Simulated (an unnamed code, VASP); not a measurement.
# Cross-check of ZrSe2 between VASP and the unnamed code

Wanted: the spread between two codes on one cell, functional and k mesh. The cell is taken from a series of runs on this material, whose earlier steps may have relaxed, scaled, displaced or heated it; both programs get it as it stands.

Main program and level: unnamed code; plane waves, with VASP 6.6.1 beside it; PBE with D3(BJ).

### 1. The starting structure

Symmetry: P-3m1, No. 164, trigonal system. Conventional cell: a = 3.736 Å, b = 3.736 Å, c = 6.036 Å, α = 90.00°, β = 90.00°, γ = 120.00°. Zr has 6 Se at 2.68 Å nearest. Se has 3 Zr at 2.68 Å nearest. Farther neighbours and most contacts between anions are not listed.

### 2. VASP: relaxation of cell and atoms, PBE with D3(BJ)

The relaxed volume is the usual yardstick between codes: in a stiff, nearly cubic crystal its relative difference is about their pressure difference at one cell divided by the bulk modulus.

Lines of VASP's logs that name or quote its potential files are left out.

INCAR

```
SYSTEM = ZrSe2
PREC = Accurate
ENCUT = 500
EDIFF = 1E-07
NELM = 120
ISMEAR = 0
SIGMA = 0.1
LREAL = .FALSE.
ALGO = Normal
GGA = PE
IVDW = 12
NBANDS = 18
LASPH = .TRUE.
LORBIT = 11
LWAVE = .FALSE.
LCHARG = .FALSE.
ISIF = 3
IBRION = 2
NSW = 80
EDIFFG = -0.005
GGA_COMPAT = .FALSE.
NELMIN = 4
KPAR = 2
```

POSCAR

```
ZrSe2
1.0
    3.7361350000      0.0000000000      0.0000000000
   -1.8680680000      3.2355880000      0.0000000000
    0.0000000000      0.0000000000      6.0364080000
Zr Se
1 2
Direct
    0.0000000000      0.0000000000      0.0000000000
    0.3333334741      0.6666667697      0.2647471808
    0.6666667936      0.3333332303      0.7352528192
```

KPOINTS

```
Automatic mesh
0
Gamma
15 15 8
0 0 0
```

The projector-augmented-wave data sets are Zr_sv and Se (PBE family, release 64).

The run is started by

```
> mpirun -np 2 vasp_std
```

Numbers of over 12 decimals in the logs are rounded to 6 here.

What it wrote:

```text
[banner, memory and clock lines left out]
running    2 mpi-ranks, on    1 nodes
 distrk:  each k-point on    1 cores,    2 groups
 distr:  one band on    1 cores,    1 groups

 POSCAR found type information on POSCAR ZrSe
 POSCAR found :  2 types and       3 ions
 LDA part: xc-table for (Slater+PW92), standard interpolation
 POSCAR, INCAR and KPOINTS ok, starting setup
 FFT: planning ... GRIDC
 FFT: planning ... GRID_SOFT
 FFT: planning ... GRID
 WAVECAR not read
 entering main loop
       N       E                     dE             d eps       ncg     rms          rms(c)
DAV:   1     0.164196223739E+03    0.16420E+03   -0.11539E+04  6912   0.119E+03
DAV:   2    -0.115976485056E+02   -0.17579E+03   -0.17236E+03  8972   0.276E+02
DAV:   3    -0.208066818904E+02   -0.92090E+01   -0.91270E+01 11184   0.575E+01
DAV:   4    -0.210347115016E+02   -0.22803E+00   -0.22776E+00  9782   0.764E+00
DAV:   5    -0.210386089245E+02   -0.38974E-02   -0.38961E-02 10226   0.841E-01    0.134E+01
DAV:   6    -0.195921560169E+02    0.14465E+01   -0.54977E+00  7840   0.126E+01    0.545E+00
DAV:   7    -0.195295183122E+02    0.62638E-01   -0.46588E-01  8178   0.376E+00    0.274E+00
DAV:   8    -0.195277031823E+02    0.18151E-02   -0.99006E-02  9256   0.188E+00    0.521E-01
DAV:   9    -0.195285288616E+02   -0.82568E-03   -0.12091E-02  7966   0.787E-01    0.240E-01
DAV:  10    -0.195287901014E+02   -0.26124E-03   -0.11053E-03 10424   0.249E-01    0.102E-01
DAV:  11    -0.195287523109E+02    0.37790E-04   -0.89459E-05  8078   0.581E-02    0.254E-02
DAV:  12    -0.195287629221E+02   -0.10611E-04   -0.21864E-05  8220   0.322E-02    0.653E-03
DAV:  13    -0.195287633641E+02   -0.44199E-06   -0.13059E-06  9550   0.764E-03    0.445E-03
DAV:  14    -0.195287633374E+02    0.26710E-07   -0.78197E-07  7652   0.507E-03
   1 F= -.20745634E+02 E0= -.20745307E+02  d E =-.207456E+02
[...]
2 F= -.20745622E+02 E0= -.20745298E+02  d E =0.119716E-04
[...]
3 F= -.20745663E+02 E0= -.20745337E+02  d E =-.288095E-04
[...]
4 F= -.20745663E+02 E0= -.20745337E+02  d E =-.289346E-04
[...]
5 F= -.20745663E+02 E0= -.20745337E+02  d E =-.288545E-04
 curvature:  -0.32 expect dE=-0.153E-05 dE for cont linesearch -0.961E-08
 ZBRENT: accuracy reached
 trial: gam= 0.05034 g(F)=  0.266E-05 g(S)=  0.205E-05 ort =-0.198E-05 (trialstep = 0.896E+00)
 search vector abs. value=  0.484E-05
 bond charge predicted
       N       E                     dE             d eps       ncg     rms          rms(c)
DAV:   1    -0.195297863304E+02    0.23321E-03   -0.26358E-04  7110   0.118E-01    0.163E-02
DAV:   2    -0.195297825704E+02    0.37600E-05   -0.15565E-05  7912   0.323E-02    0.642E-03
DAV:   3    -0.195297814212E+02    0.11492E-05   -0.29538E-06 10044   0.104E-02    0.280E-03
DAV:   4    -0.195297815627E+02   -0.14154E-06   -0.28244E-07  8002   0.323E-03    0.223E-03
DAV:   5    -0.195297818361E+02   -0.27332E-06   -0.13109E-07  5318   0.175E-03    0.455E-04
DAV:   6    -0.195297819164E+02   -0.80382E-07   -0.45421E-08  3764   0.132E-03
   6 F= -.20745667E+02 E0= -.20745339E+02  d E =-.352223E-05
 ZBRENT: can't locate minimum, use default step
 trial-energy change:   -0.000004  1 .order   -0.000004   -0.000004   -0.000003
 step:   3.5831(harm=  4.3439)  dis= 0.00110  next Energy=   -20.745673 (dE=-0.100E-04)
 reached required accuracy - stopping structural energy minimisation
```

Parts of OUTCAR (step 2):

```text
ion  position               nearest neighbor table
   1  0.000  0.000  0.000-   2 2.68   3 2.68   3 2.68   2 2.68   2 2.68   3 2.68
   2  0.333  0.667  0.265-   1 2.68   1 2.68   1 2.68
   3  0.667  0.333  0.735-   1 2.68   1 2.68   1 2.68

  LATTYP: Found a hexagonal cell.
 ALAT       =     3.7361350000
 C/A-ratio  =     1.6156825168

 Subroutine GETGRP returns: Found 12 space group operations
 (whereof 12 operations were pure point group operations)

The static configuration has the point symmetry D_3d.

 Found    192 irreducible k-points:

   k-points           NKPTS =    192   k-points in BZ     NKDIM =    192   number of bands    NBANDS=     18

   dimension x,y,z NGX =    28 NGY =   28 NGZ =   48
   dimension x,y,z NGXF=    56 NGYF=   56 NGZF=   96

   ENCUT  =  500.0 eV  36.75 Ry    6.06 a.u.   6.81  6.81 11.01*2*pi/ulx,y,z

   NELECT =      24.0000    total number of electrons

 k-points in reciprocal lattice and weights: Automatic mesh
   0.00000000  0.00000000  0.00000000       0.001
   0.06666667  0.00000000  0.00000000       0.003
   0.13333333  0.00000000  0.00000000       0.003
   0.20000000  0.00000000  0.00000000       0.003
   0.26666667  0.00000000  0.00000000       0.003
   0.33333333  0.00000000  0.00000000       0.003
   0.40000000  0.00000000  0.00000000       0.003
   0.46666667 -0.00000000  0.00000000       0.003
   0.06666667  0.06666667  0.00000000       0.003
[...]
0.33333333  0.26666667  0.50000000       0.007
   0.33333333  0.33333333  0.50000000       0.001

 Edisp (eV)   -1.21564

 average (electrostatic) potential at core
       1 -79.5182       2 -52.8598       3 -52.8598

 E-fermi :   5.0068

 k-point     1 :       0.0000    0.0000    0.0000
  band No.  band energies     occupation
    ...
      8       2.2587      2.00000
      9       2.2587      2.00000
     10       4.9056      1.84786
     11       4.9056      1.84786
     12       5.0097      0.96761
     13       5.9595      0.00000
     14       5.9595      0.00000
     15       6.2401      0.00000
     16       8.9705      0.00000
     17       8.9705      0.00000
    ...

 k-point     2 :       0.0667    0.0000    0.0000
  band No.  band energies     occupation
    ...
      8       2.1868      2.00000
      9       2.2818      2.00000
     10       4.4635      2.00000
     11       4.7055      1.99998
     12       4.9768      1.32947
     13       6.0124      0.00000
     14       6.1576      0.00000
     15       6.3348      0.00000
     16       8.8101      0.00000
     17       8.9698      0.00000
    ...

 k-point     3 :       0.1333    0.0000    0.0000
  band No.  band energies     occupation
    ...
      8       2.0150      2.00000
      9       2.3431      2.00000
     10       3.6026      2.00000
     11       4.3366      2.00000
     12       4.8124      1.99405
     13       5.9234      0.00000
     14       6.5107      0.00000
     15       6.5788      0.00000
     16       8.7526      0.00000
     17       9.0042      0.00000
    ...

 Edisp (eV)   -1.21588

  Total      -0.00507    -0.00507    -0.00734     0.00000     0.00000     0.00000
  in kB      -0.11121    -0.11121    -0.16105     0.00000     0.00000     0.00000
  external pressure =       -0.13 kB  Pullay stress =        0.00 kB

  energy-cutoff  :      500.00
  volume of cell :       73.03
      direct lattice vectors                 reciprocal lattice vectors
     3.736970746 -0.000000000 -0.000000000     0.267596422  0.154496899  0.000000000
    -1.868485873  3.236311777 -0.000000000     0.000000000  0.308993715 -0.000000000
    -0.000000000  0.000000000  6.038489274     0.000000000  0.000000000  0.165604335

 POSITION                                       TOTAL-FORCE (eV/Angst)
 -----------------------------------------------------------------------------------
     -1.86849      3.23631     -0.00000         0.000000      0.000000      0.000000
      0.00000      2.15754      1.59945         0.000000     -0.000000      0.004100
      1.86849      1.07877      4.43904        -0.000000      0.000000     -0.004100
 -----------------------------------------------------------------------------------
    total drift:                               -0.000353     -0.000000     -0.000000

  FREE ENERGIE OF THE ION-ELECTRON SYSTEM (eV)
  ---------------------------------------------------
  free  energy   TOTEN  =       -20.7456668411 eV

  energy  without entropy=      -20.7450103590  energy(sigma->0) =      -20.74533860

 reached required accuracy - stopping structural energy minimisation

 total charge
# of ion       s       p       d       tot
------------------------------------------
    1        2.169   6.009   1.483   9.661
    2        1.465   2.397   0.031   3.893
    3        1.465   2.397   0.031   3.893
--------------------------------------------------
tot          5.099  10.804   1.544  17.447

[... 3 further parts left out ...]
```

CONTCAR:

```
ZrSe2
   1.00000000000000
     3.7369707459581489   -0.0000000001291009   -0.0000000000000000
    -1.8684858732027256    3.2363117774148615   -0.0000000000000000
    -0.0000000000000000    0.0000000000000000    6.0384892741583345
  Zr              Se
     1     2
Direct
     0.0000000000000000    1.0000000000000000    0.0000000000000000
     0.3333334741000016    0.6666667697000008    0.2648752963994754
     0.6666667936000010    0.3333332302999992    0.7351247036005246
```

The run keeps the 12 symmetry operations of its start, so it cannot find a distortion of lower symmetry.

### 3. The unnamed code: relaxation of cell and atoms, PBE with D3(BJ)

The unnamed code runs on its default PAW (the set named soft_2) files.

The same cell, functional, mesh and smearing now go to the unnamed code, which takes its cutoff from its data sets.

input.yaml

```yaml
crystal:
  lattice:
    - [3.7361353442, 0.0, 0.0]
    - [-1.8680676721, 3.2355881201, 0.0]
    - [0.0, 0.0, 6.0364082755]
  atoms:
    - { symbol: Zr, position: [0.0, 0.0, 0.0] }
    - { symbol: Se, position: [0.3333333333, 0.6666666667, 0.2647471435] }
    - { symbol: Se, position: [0.6666666667, 0.3333333333, 0.7352528565] }
kpoints:
  mp_grid: { grid: [15, 15, 8] }
hamiltonian:
  xc: pbe
  dispersion: d3bj
scf:
  occupations: { method: gaussian, width: 0.1 }
output:
  forces: true
  stress: true
  eigenvalues: true
  write_density: true
  write_potential: true
  elf: true
  volumetric_format: npy
relax:
  adjacent_minimum: "off"
  f_tol: 0.005
  max_steps: 80
  cell: { stress_tol: 0.05 }
```

The run is started by

```
> dft run input.yaml --threads 8 --pin off --max-ram 14336MiB --backend cpu --events-out ev --progress --plain --runs-dir out
```

What it wrote:

```text
Engine: dft, x86_64-unknown-linux-gnu
Pseudopotentials: kind: paw
Pseudopotential: Zr, paw, valence charge 12, recommended cutoff 420 eV (normal), Zr.paw
Pseudopotential: Se, paw, valence charge 16, recommended cutoff 420 eV (normal), Se.paw
Functional definition: PBE
  parameter kappa = 0.804
  parameter beta = 0.066725
  exchange = pbe_x(kappa = kappa, mu = beta*pi^2/3)
  correlation = pbe_c(beta = beta)
Crystal: 3 atoms, lattice volume = 72.972 Å³
Basis set: ecut = 420 eV, 1413 PW (Γ), exchange–correlation on 50×50×90 points (8 copies of the dense FFT grid, shifted against one another)
Bands: 27, of which v1, the nominal top of the filled ones, is band 22 counted from 1 (21 counted from 0)
Symmetry: 12 space group operations
Space group: P-3m1 (ITA 164), of the structure as read, at distance tolerance 4.2e-5 Å
k-points: 192 of 1800
Non-local potential: Zr, projectors of the file, l = 0: 3, l = 1: 2, l = 2: 2, l = 3: 2
Non-local potential: Se, projectors of the file, l = 0: 2, l = 1: 2, l = 2: 3, l = 3: 1
PAW form: soft (Blöchl's): semilocal exchange-correlation on the pseudo side does not see the compensation charge
PAW one-centre angular grid: Zr, 590 points (default); XC on 64 Gauss nodes
PAW one-centre angular grid: Se, 590 points (default); XC on 64 Gauss nodes
Initial density: superposition of atomic densities (neutral atoms: chi_scale 0, normalization atom), corrected by the library's trained network
Initial wavefunctions: pseudopotential atomic-orbital guess
Functional: x = pbe(κ = 0.804, μ = 0.219515), c = pbe(β = 0.066725)
SCF iter   1: F=—  HF=-15127.218895 eV  |F-HF|=—  |Δ(HF+E_count)|=         —  Δρ=1.23e-3  dr2=1.63e-3  ethr=1.77e-3  ⟨swp⟩=5.2  Hψ=20341  notcnv=0
preconditioner: auto → Kerker (q_TF=auto, 2.508 Å⁻¹)  [metal: Δε(μ)=0.060 eV  Ē_g=8.006 eV  σ=0.100 eV  W_gap=0.31  n_scr=22 (ndim 8)  ℏωp=17.4 eV  f_vac=0.031  D(μ)=0.12/eV (n_scr^D=0)]
SCF iter   2: F=—  HF=-15127.218900 eV  |F-HF|=—  |Δ(HF+E_count)|=   5.45e-6  Δρ=6.87e-4  dr2=3.25e-4  ethr=3.70e-6  ⟨swp⟩=2.0  Hψ=8677  notcnv=0
SCF iter   3: F=—  HF=-15127.219038 eV  |F-HF|=—  |Δ(HF+E_count)|=   1.38e-4  Δρ=2.15e-4  dr2=6.98e-5  ethr=7.39e-7  ⟨swp⟩=2.6  Hψ=9076  notcnv=0
SCF iter   4: F=—  HF=-15127.219040 eV  |F-HF|=—  |Δ(HF+E_count)|=   1.91e-6  Δρ=9.22e-5  dr2=1.61e-5  ethr=1.59e-7  ⟨swp⟩=3.0  Hψ=9505  notcnv=0
SCF iter   5: F=—  HF=-15127.219041 eV  |F-HF|=—  |Δ(HF+E_count)|=   9.20e-7  Δρ=3.50e-5  dr2=2.95e-6  ethr=3.67e-8  ⟨swp⟩=2.0  Hψ=6175  notcnv=0
SCF iter   6: F=—  HF=-15127.219041 eV  |F-HF|=—  |Δ(HF+E_count)|=   3.82e-7  Δρ=1.17e-5  dr2=2.48e-7  ethr=6.70e-9  ⟨swp⟩=2.0  Hψ=6187  notcnv=0
SCF iter   7: F=-15127.219041 eV  HF=-15127.219041 eV  |F-HF|=4.06e-9  |Δ(HF+E_count)|=   8.35e-8  Δρ=3.27e-6  dr2=1.65e-8  ethr=2.27e-10  ⟨swp⟩=10.4  Hψ=32380  notcnv=0
SCF 1 converged in 7 iterations: F = -15127.219041 eV  dr2 = 1.65e-8
  greatest PAW one-centre occupation: 1.000 electrons in one spin orbital (limit 2), on the Se atom at site 2 (counted from 0), in its partial waves of l = 2
relax step   1: F+E_penalty+E_count = -15127.21904109 eV  Δ(F+E_penalty+E_count) = +0.000e0 eV  max|allowed force component| = 2.828e-3 eV/Å  Δτ_max = 0.0000 Å  P = -0.018 GPa  Ω = 72.972 Å³  (7 SCF iters, dr2 threshold 1.00e-7 eV, accepted)
Initial density: handed on by an earlier stage of this run
Initial wavefunctions: pseudopotential atomic-orbital guess (no wavefunctions were taken with the density)
iter 1 solved again at ethr=6.23e-8 eV; its pass at ethr=3.10e-3 eV (dr2=2.74e-5 eV) is discarded
SCF iter   1: F=—  HF=-15127.219044 eV  |F-HF|=—  |Δ(HF+E_count)|=         —  Δρ=3.26e-6  dr2=1.81e-8  ethr=6.23e-8  ⟨swp⟩=3.2  Hψ=34306  notcnv=0
preconditioner: auto → Kerker (q_TF=auto, 2.508 Å⁻¹)  [metal: Δε(μ)=0.033 eV  Ē_g=7.993 eV  σ=0.100 eV  W_gap=0.18  n_scr=22 (ndim 8)  ℏωp=17.4 eV  f_vac=0.031  D(μ)=0.13/eV (n_scr^D=0)]
SCF iter   2: F=—  HF=-15127.219041 eV  |F-HF|=—  |Δ(HF+E_count)|=   2.89e-6  Δρ=2.49e-6  dr2=1.06e-8  ethr=4.11e-11  ⟨swp⟩=2.6  Hψ=7254  notcnv=0
SCF iter   3: F=—  HF=-15127.219041 eV  |F-HF|=—  |Δ(HF+E_count)|=   5.00e-9  Δρ=9.28e-7  dr2=1.84e-9  ethr=2.40e-11  ⟨swp⟩=2.0  Hψ=6475  notcnv=0
SCF iter   4: F=—  HF=-15127.219041 eV  |F-HF|=—  |Δ(HF+E_count)|=  1.49e-10  Δρ=5.86e-7  dr2=5.26e-10  ethr=4.18e-12  ⟨swp⟩=2.0  Hψ=9157  notcnv=0
SCF iter   5: F=—  HF=-15127.219041 eV  |F-HF|=—  |Δ(HF+E_count)|=  2.09e-10  Δρ=2.41e-7  dr2=5.85e-11  ethr=1.20e-12  ⟨swp⟩=2.0  Hψ=6377  notcnv=0
SCF iter   6: F=-15127.219041 eV  HF=-15127.219041 eV  |F-HF|=1.82e-12  |Δ(HF+E_count)|=  4.73e-11  Δρ=8.35e-8  dr2=7.39e-12  ethr=1.00e-12  ⟨swp⟩=5.9  Hψ=22673  notcnv=0
SCF 2 converged in 6 iterations: F = -15127.219041 eV  dr2 = 7.39e-12
relax step   2: F+E_penalty+E_count = -15127.21904109 eV  Δ(F+E_penalty+E_count) = -4.782e-9 eV  max|allowed force component| = 2.870e-3 eV/Å  Δτ_max = 0.0000 Å  P = -0.018 GPa  Ω = 72.972 Å³  stress off target by 2.07e-2 GPa  SCF on the basis re-selected at this cell (its energy is not comparable with the rows above)  (6 SCF iters)
basis re-selected at this cell: Δ(F+E_penalty+E_count) = -4.782e-9 eV, ΔP = -0.000 GPa vs the last step (what re-selecting the basis moved, of the pressure what is left beyond the Pulay correction that the steps carried, after the strain that the cell walked since its last selection, with what the two solves' SCF thresholds leave and, on support functions, any second-order correction that the steps lacked; it is no m [...]
SCF converged after 6 iterations
Free energy (F): -15127.219041 eV
Harris-Foulkes:  -15127.219041 eV  (|F-HF|=1.82e-12)
Internal energy: -15127.218401 eV  (E = F + TS)
E sigma→0 (E₀):  -15127.218721 eV
Entropy (-TS):   -0.000640 eV (-0.213 meV/atom)
Fermi energy:    9.745106 eV
--- Per-component energies (eV) ---
  E_band       = -861.292017
  E_kinetic    = 571.262078
  E_local      = -5593.796012  (includes V_loc(G=0)·N_el)
  E_nonlocal   = -1113.918183
  E_hartree    = 2652.441527
  E_xc         = -371.657769
  E_vxc        = -389.311041  (∫ρ·V_xc dr)
  E_paw        = -6775.339796  (= ΣΔE_a)
  E_vpaw       = 359.589227  (= ΣTr[D̂ρ^β])
  E_aug_tail   = -0.001160  (compensation charges beyond the density's cutoff)
  E_ewald      = -4494.991882
  E_disp       = -1.217204  (pairwise vdW)
  E_smearing   = -0.000640  (= −TS)
  E_closure    = 0.000000  (closes the sum)
  Σ components = -15127.219041   (vs F -15127.219041, Δ=0.00e0)
--- Forces (eV/Å), atoms counted from 1 ---
  atom   1  Zr     0.00000000    -0.00000000     0.00000000
  atom   2  Se     0.00000000    -0.00000000     0.00287016
  atom   3  Se     0.00000000     0.00000000    -0.00287016
  max |Σ_I F_I| component: 4.63e-18 eV/Å
--- Stress (GPa, compression-positive) ---
       -0.020743       0.000000      -0.000000
        0.000000      -0.020743       0.000000
        0.000000       0.000000      -0.013129
  P = ⅓ Tr σ = -0.0182 GPa (-0.182 kbar)
--- Band table (eV; the first three rows and the last of 192) ---
  k-point 0: bands = [... 18 lower, 6.9936, 9.6428, 9.6428, 9.7455, 10.6991, 10.6991, 10.9817, 13.7140, ... 1 higher]
  k-point 1: bands = [... 18 lower, 7.0047, 9.3251, 9.6015, 9.6015, 10.6935, 10.6935, 11.1643, 13.7929, ... 1 higher]
  k-point 2: bands = [... 18 lower, 7.0323, 8.5133, 9.5046, 9.5046, 10.6793, 10.6793, 11.3681, 13.9882, ... 1 higher]
  k-point 191: bands = [... 18 lower, 6.2588, 6.9472, 7.5271, 7.5271, 11.5392, 11.6986, 11.6986, 14.6838, ... 1 higher]
--- Relaxed structure (1 steps of the walk, 1 accepted, 1 SCFs on fresh bases) ---
  F+E_penalty+E_count = -15127.21904109 eV   max|allowed force component| = 2.870e-3 eV/Å   (the final SCF, on the basis selected at the relaxed cell)
  cell:  # Å, volume = 72.9717 Å³
    - [3.736135, 0.0, 0.0]
    - [-1.868068, 3.235588, 0.0]
    - [0.0, 0.0, 6.0364082755]
  atoms:
    - { symbol: Zr, position: [0.0, 0.0, 0.0] }
    - { symbol: Se, position: [0.333333, 0.666667, 0.2647471435] }
    - { symbol: Se, position: [0.666667, 0.333333, 0.7352528565] }
```

Elapsed: 3.5 s, on 8 threads of AMD EPYC 9R14 (Zen 4), shared host; peak memory 0.74 GiB.

The column dr2 measures how far the density is from self-consistency, as an energy; F and HF (Harris–Foulkes) agree once it is small.

### 4. Comparison

Known differences besides the potentials themselves: the data sets hold 44 valence electrons in the unnamed code (on its default PAW (the set named soft_2) files) and 24 in VASP; the cutoff is 420 eV in the unnamed code and 500 eV in VASP; the unnamed code adds a Pulay correction to the stress that steers its cell, VASP none. Total energies have different zeros and are not compared.

Compared:

| quantity | unnamed code | VASP | difference |
| --- | --- | --- | --- |
| volume (Å³) | 72.97 | 73.03 | -0.08 % |
| edge a after relaxation, in the typed setting (Å) | 3.736 | 3.737 | -0.02 % |
| edge c after relaxation, in the typed setting (Å) | 6.036 | 6.038 | -0.03 % |

### 5. What came out

```
difference in volume (relaxation of cell and atoms, PBE with D3(BJ)) : -0.079 %
```

**Reading.** The difference in volume is -0.079 % (relaxation of cell and atoms, PBE with D3(BJ)), within the 1.2 % picked in this series as the mark of a large difference, as far as the stopping tolerances let one tell. The data sets hold unlike numbers of valence electrons (44 in the unnamed code and 24 in VASP), so part of the differences may come from the potentials. How closely two codes agree says nothing of how well the functional describes the real material.

[Lines on the potential files, build, host, timing and source positions are cut from VASP's logs without a mark.]

[Logs are printed without paths, hosts, clocks, repeated set-up lines and the standing remarks that a program may print on its own settings, such as how far it seeks lower states.]

[Hosts, paths, dates, database ids (printed as entryN), source tags and the programs' standing remarks are cut or masked in the printed files.]

[VASP runs that did not converge can be left out without a line of their own.]
